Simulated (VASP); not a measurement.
# Na3Li (I4/mmm) in VASP: single point with PBEsol

Aim: the single point of Na3Li with PBEsol.

All numbers are computed with VASP 6.6.1; they aren't measurements. Logs are shortened: lines on timing, memory, paths and dates and some standing lists are left out, and cuts for length are marked.

## 1. The cell of the first run

It takes space group I4/mmm (No. 139, tetragonal). Conventional cell: a = 5.708 Å, b = 5.708 Å, c = 10.066 Å, α = 90.00°, β = 90.00°, γ = 90.00°. Li (site symmetry 4/mmm) has 14 Na at 3.80 to 5.03 Å within 5.1 Å. Na (site symmetry -4m2) has 4 Li at 3.80 Å and 10 Na at 3.80 to 5.03 Å within 5.1 Å. Na (site symmetry 4/mmm) has 8 Na at 3.80 Å and 6 Li at 4.04 to 5.03 Å within 5.1 Å.

## 2. Single point, PBEsol (Rb replaced by Li, lengths x 0.923, strained)

INCAR reads:

```
PREC = Accurate
ENCUT = 520
EDIFF = 1E-7
ISMEAR = 0
SIGMA = 0.1
LREAL = False
LASPH = True
NELM = 100
ALGO = Normal
ISIF = 2
LWAVE = False
LCHARG = True
GGA = PS
LELF = True
LVHAR = True
NBANDS = 20
```

KPOINTS reads:

```
Automatic mesh
0
Gamma
  10 10 10
```

POSCAR reads:

```
Na3Li
1.0
   -2.8538849403      2.8538849403      5.0331181734
    2.8538849403     -2.8538849403      5.0331181734
    2.8538849403      2.8538849403     -5.0331181734
Li Na
1 3
Direct
    0.0000000000      0.0000000000      0.0000000000
    0.7500000000      0.2500000000      0.5000000000
    0.2500000000      0.7500000000      0.5000000000
    0.5000000000      0.5000000000      0.0000000000
```

Potentials or basis: VASP PAW PBE potentials, release 64 (Li_sv, Na_pv).

On the command line:

```sh
cat potpaw_PBE.64/Li_sv/POTCAR potpaw_PBE.64/Na_pv/POTCAR > POTCAR
mpirun -np 1 vasp_std > vasp.out
```

OUTCAR:

```text
PREC = Accurate
   ENCUT = 520
   EDIFF = 1E-7
   ISMEAR = 0
   LREAL = False
   LASPH = True
   NELM = 100
   ISIF = 2
   GGA = PS

 ion  position               nearest neighbor table
   1  0.000  0.000  0.000-
   2  0.750  0.250  0.500-
   3  0.250  0.750  0.500-
   4  0.500  0.500  0.000-

  LATTYP: Found a body centered tetragonal cell.
 ALAT       =     5.7077698806
 C/A-ratio  =     1.7636023451

  Lattice vectors:

 A1 = (  -2.8538849403,   2.8538849403,   5.0331181734)
 A2 = (   2.8538849403,  -2.8538849403,   5.0331181734)
 A3 = (   2.8538849403,   2.8538849403,  -5.0331181734)

Analysis of symmetry for initial positions (statically):
=====================================================================
 Subroutine PRICEL returns:
 Original cell was already a primitive cell.

 Routine SETGRP: Setting up the symmetry group for a
 body centered tetragonal supercell.

 Subroutine GETGRP returns: Found 16 space group operations
 (whereof 16 operations were pure point group operations)
 out of a pool of 16 trial point group operations.

The static configuration has the point symmetry D_4h.

Analysis of symmetry for dynamics (positions and initial velocities):
=====================================================================
 Subroutine PRICEL returns:
 Original cell was already a primitive cell.

 Routine SETGRP: Setting up the symmetry group for a
 body centered tetragonal supercell.

 Subroutine GETGRP returns: Found 16 space group operations
 (whereof 16 operations were pure point group operations)
 out of a pool of 16 trial point group operations.

The dynamic configuration has the point symmetry D_4h.

 Subroutine INISYM returns: Found 16 space group operations
 (whereof 16 operations are pure point group operations),
 and found     1 'primitive' translations

----------------------------------------------------------------------------------------

                                     Primitive cell

  volume of cell :     163.9721

  direct lattice vectors                    reciprocal lattice vectors
    -2.853884940  2.853884940  5.033118173     0.000000000  0.175199775  0.099341995
     2.853884940 -2.853884940  5.033118173     0.175199775  0.000000000  0.099341995
     2.853884940  2.853884940 -5.033118173     0.175199775  0.175199775  0.000000000

  length of vectors
     6.451480222  6.451480222  6.451480222     0.201404551  0.201404551  0.247769898

  position of ions in fractional coordinates (direct lattice)
     0.000000000  0.000000000  0.000000000
     0.750000000  0.250000000  0.500000000
     0.250000000  0.750000000  0.500000000
     0.500000000  0.500000000  0.000000000

  ion indices of the primitive-cell ions
   primitive index   ion index
                 1           1
                 2           2
                 3           3
                 4           4

----------------------------------------------------------------------------------------

 KPOINTS: Automatic mesh

Automatic generation of k-mesh.
 Grid dimensions read from file:
 generate k-points for:   10   10   10

 Generating k-lattice:

  Cartesian coordinates                     Fractional coordinates (reciprocal lattice)
     0.000000000  0.017519978  0.009934199     0.100000000  0.000000000 -0.000000000
     0.017519978  0.000000000  0.009934199     0.000000000  0.100000000 -0.000000000
     0.017519978  0.017519978  0.000000000     0.000000000  0.000000000  0.100000000

  Length of vectors
     0.020140455  0.020140455  0.024776990

  Shift w.r.t. Gamma in fractional coordinates (k-lattice)
     0.000000000  0.000000000  0.000000000

 Subroutine IBZKPT returns following result:
 ===========================================

 Found    102 irreducible k-points:

 Following reciprocal coordinates:
            Coordinates               Weight
  0.000000  0.000000  0.000000      1.000000
  0.100000 -0.000000  0.000000      8.000000
  0.200000 -0.000000  0.000000      8.000000
  0.300000  0.000000 -0.000000      8.000000
  0.400000 -0.000000  0.000000      8.000000
  0.500000  0.000000  0.000000      4.000000
[... 16 lines left out ...]
  0.300000  0.300000 -0.000000      8.000000
  0.400000  0.300000 -0.000000     16.000000
 [... further k-points ...]
   k-points           NKPTS =    102   k-points in BZ     NKDIM =    102   number of bands    NBANDS=     20
   number of dos      NEDOS =    301   number of ions     NIONS =      4
   total plane-waves  NPLWV = 110592
   dimension x,y,z NGX =    48 NGY =   48 NGZ =   48
   dimension x,y,z NGXF=    96 NGYF=   96 NGZF=   96
   ions per type =               1   3
   NGX,Y,Z   is equivalent  to a cutoff of  12.37, 12.37, 12.37 a.u.
   NGXF,Y,Z  is equivalent  to a cutoff of  24.74, 24.74, 24.74 a.u.
 SYSTEM =  unknown system
   PREC   = accura    normal or accurate (medium, high low for compatibility)
   ISTART =      0    job   : 0-new  1-cont  2-samecut
   ICHARG =      2    charge: 1-file 2-atom 10-const
   ISPIN  =      1    spin polarized calculation?
   LNONCOLLINEAR =      F non collinear calculations
   LSORBIT =      F    spin-orbit coupling
   LASPH  =      T    aspherical Exc in radial PAW
   ENCUT  =  520.0 eV  38.22 Ry    6.18 a.u.  12.00 12.00 12.00*2*pi/ulx,y,z
   NELM   =    100;   NELMIN=  2; NELMDL= -5     # of ELM steps
   EDIFF  = 0.1E-06   stopping-criterion for ELM
   LREAL  =      F    real-space projection
   EDIFFG = 0.1E-05   stopping-criterion for IOM
   NSW    =      0    number of steps for IOM
   IBRION =     -1    ionic relax: 0-MD 1-quasi-New 2-CG
   NFREE  =      0    steps in history (QN), initial steepest desc. (CG)
   ISIF   =      2    stress and relaxation
   ISYM   =      2    0-nonsym 1-usesym 2-fastsym
   POTIM  = 0.5000    time-step for ionic-motion
   TEBEG  =    0.0;   TEEND  =   0.0 temperature during run
   PSTRESS=    0.0 pullay stress
   NELECT =      24.0000    total number of electrons
   NUPDOWN=      -1.0000    fix difference up-down
   EMIN   =  10.00;   EMAX   =-10.00  energy-range for DOS
   EFERMI =   0.00;   METHOD = LEGACY
   ISMEAR =     0;   SIGMA  =   0.10  broadening in eV -4-tet -1-fermi 0-gaus
   EFERMI_NEDOS =   21; number of points for ismear=-14 and -15
   IALGO  =     38    algorithm
   IMIX   =      4    mixing-type and parameters
     AMIX     =   0.40;   BMIX     =  1.00
     AMIX_MAG =   1.60;   BMIX_MAG =  1.00
  volume/ion in A,a.u.               =      40.99       276.63
  Fermi-wavevector in a.u.,A,eV,Ry     =   0.862757  1.630375 10.127495  0.744350
  Thomas-Fermi vector in A             =   1.980606
   LORBIT       =      0    0 simple, 1 ext, 2 COOP (PROOUT), +10 PAW based schemes
   GGA     = PS    functional components
   LHFCALC =     F    Hartree Fock is set to
   AEXX    =    0.0000 exact exchange contribution
   IVDW    =     0    specifies the selected vdW correction
   LEPSILON=     F    determine dielectric tensor
   LRPA    =     F    only Hartree local field effects (RPA)
 non-spin polarized calculation
 Gauss-broadening in eV      SIGMA  =   0.10
  energy-cutoff  :      520.00
  volume of cell :      163.97
 maximum number of plane-waves:      4450
   NGX = 23   NGY = 23   NGZ = 23

 number of electron      23.9999974 magnetization

 Free energy of the ion-electron system (eV)
  ---------------------------------------------------
  ext. energy  EPLUGINS =         0.00000000
  ---------------------------------------------------
  free energy    TOTEN  =        -5.84677647 eV

  energy without entropy =       -5.83500594  energy(sigma->0) =       -5.84089121

 E-fermi :  -0.1841     XC(G=0):  -6.0604

 val. band max:       -0.1918263804   @ k =  -0.3000   0.5000   0.1000
 cond. band min:      -0.1733085694   @ k =   0.5000   0.4000   0.0000
 fundamental gap:      0.0185178110
 Fermi energy:        -0.1840654871

 k-point     1 :       0.0000    0.0000    0.0000
  band No.  band energies     occupation
      1     -47.4124      2.00000
      2     -25.0804      2.00000
      3     -25.0712      2.00000
      4     -25.0712      2.00000
      5     -25.0192      2.00000
      6     -25.0192      2.00000
[... 12 lines left out ...]
     19       2.9756      0.00000
     20       3.7516      0.00000

 k-point     2 :       0.1000   -0.0000    0.0000
  band No.  band energies     occupation
      1     -47.4124      2.00000
      2     -25.0804      2.00000
      3     -25.0713      2.00000
      4     -25.0713      2.00000
      5     -25.0190      2.00000
      6     -25.0189      2.00000
[... 12 lines left out ...]
     19       3.2930      0.00000
     20       4.0204      0.00000

 k-point     3 :       0.2000   -0.0000    0.0000
  band No.  band energies     occupation
      1     -47.4124      2.00000
      2     -25.0803      2.00000
      3     -25.0714      2.00000
      4     -25.0713      2.00000
      5     -25.0184      2.00000
      6     -25.0183      2.00000
[... 12 lines left out ...]
     19       3.7921      0.00000
     20       3.9097      0.00000

 k-point     4 :       0.3000    0.0000   -0.0000
  band No.  band energies     occupation
      1     -47.4125      2.00000
      2     -25.0803      2.00000
      3     -25.0715      2.00000
      4     -25.0714      2.00000
      5     -25.0175      2.00000
      6     -25.0174      2.00000
[... 12 lines left out ...]
     19       3.8336      0.00000
     20       4.2993      0.00000

 k-point     5 :       0.4000   -0.0000    0.0000
  band No.  band energies     occupation
      1     -47.4125      2.00000
      2     -25.0802      2.00000
      3     -25.0715      2.00000
      4     -25.0714      2.00000
      5     -25.0165      2.00000
      6     -25.0164      2.00000
[... 12 lines left out ...]
     19       4.4413      0.00000
     20       4.9509      0.00000
[... 353 lines left out ...]
      6     -25.0158      2.00000
[... 12 lines left out ...]
     19       4.7638      0.00000
     20       5.1490      0.00000

 k-point    22 :      -0.2000    0.2000    0.0000
  band No.  band energies     occupation
      1     -47.4124      2.00000
      2     -25.0805      2.00000
      3     -25.0715      2.00000
      4     -25.0712      2.00000
      5     -25.0191      2.00000
      6     -25.0164      2.00000
[... 12 lines left out ...]
     19       4.5386      0.00000
     20       4.6150      0.00000

 k-point    23 :       0.3000    0.3000   -0.0000
  band No.  band energies     occupation
      1     -47.4124      2.00000
      2     -25.0803      2.00000
      3     -25.0717      2.00000
      4     -25.0714      2.00000
      5     -25.0193      2.00000
      6     -25.0167      2.00000
[... 12 lines left out ...]
     19       4.9078      0.00000
     20       5.0942      0.00000

 k-point    24 :       0.4000    0.3000   -0.0000
  band No.  band energies     occupation
      1     -47.4124      2.00000
      2     -25.0803      2.00000
      3     -25.0718      2.00000
      4     -25.0713      2.00000
      5     -25.0194      2.00000
      6     -25.0176      2.00000
[... 12 lines left out ...]
     19       5.1202      0.00000
     20       5.9577      0.00000

 [... further k-points ...]
[... 5 lines left out ...]
  --------------------------------------------------------------------------------------
  -------------------------------------------------------------------------------------
  Total       -1.4505630     -1.4505630     -1.3628653      0.0000000     -0.0000000      0.0000000
  in kB      -14.1735011    -14.1735011    -13.3166039      0.0000000     -0.0000000      0.0000000
  external PRESSURE =     -13.8878687 kB  Pullay stress =       0.0000000 kB

 VOLUME and BASIS-vectors are now :
 -----------------------------------------------------------------------------
  energy-cutoff  :      520.00
  volume of cell :      163.97
      direct lattice vectors                 reciprocal lattice vectors
    -2.853884940  2.853884940  5.033118173     0.000000000  0.175199775  0.099341995
     2.853884940 -2.853884940  5.033118173     0.175199775  0.000000000  0.099341995
     2.853884940  2.853884940 -5.033118173     0.175199775  0.175199775  0.000000000

 POSITION                                       TOTAL-FORCE (eV/Angst)
 -----------------------------------------------------------------------------------
      0.00000      0.00000      0.00000        -0.000000     -0.000000     -0.000000
      0.00000      2.85388      2.51656         0.000000      0.000000      0.000000
      2.85388      0.00000      2.51656        -0.000000     -0.000000      0.000000
      0.00000      0.00000      5.03312        -0.000000     -0.000000     -0.000000
 -----------------------------------------------------------------------------------
    total drift:                                0.000000     -0.000000      0.000000

  FREE ENERGIE OF THE ION-ELECTRON SYSTEM (eV)
  ---------------------------------------------------
  free  energy   TOTEN  =        -5.8467764745 eV

  energy  without entropy=       -5.8350059367  energy(sigma->0) =       -5.84089121
```

It took 4.2 min on 1 thread of AMD EPYC 7R13 (Zen 3), shared host; peak memory 0.45 GiB.

What came out:

```
Free energy            : -5.8468 eV
Band gap on the k mesh : zero (bands 12 and 13 overlap by 2.86 eV)
```

Caveat: the cell differs from its parent crystal (Rb replaced by Li, lengths x 0.923, strained); the cutoff is under 1.25 times the usual one of these potentials, so pressure, stress and relaxed cells hold a basis-set (Pulay) error; the PAW data sets were made with another functional, which shifts forces and pressure a little.
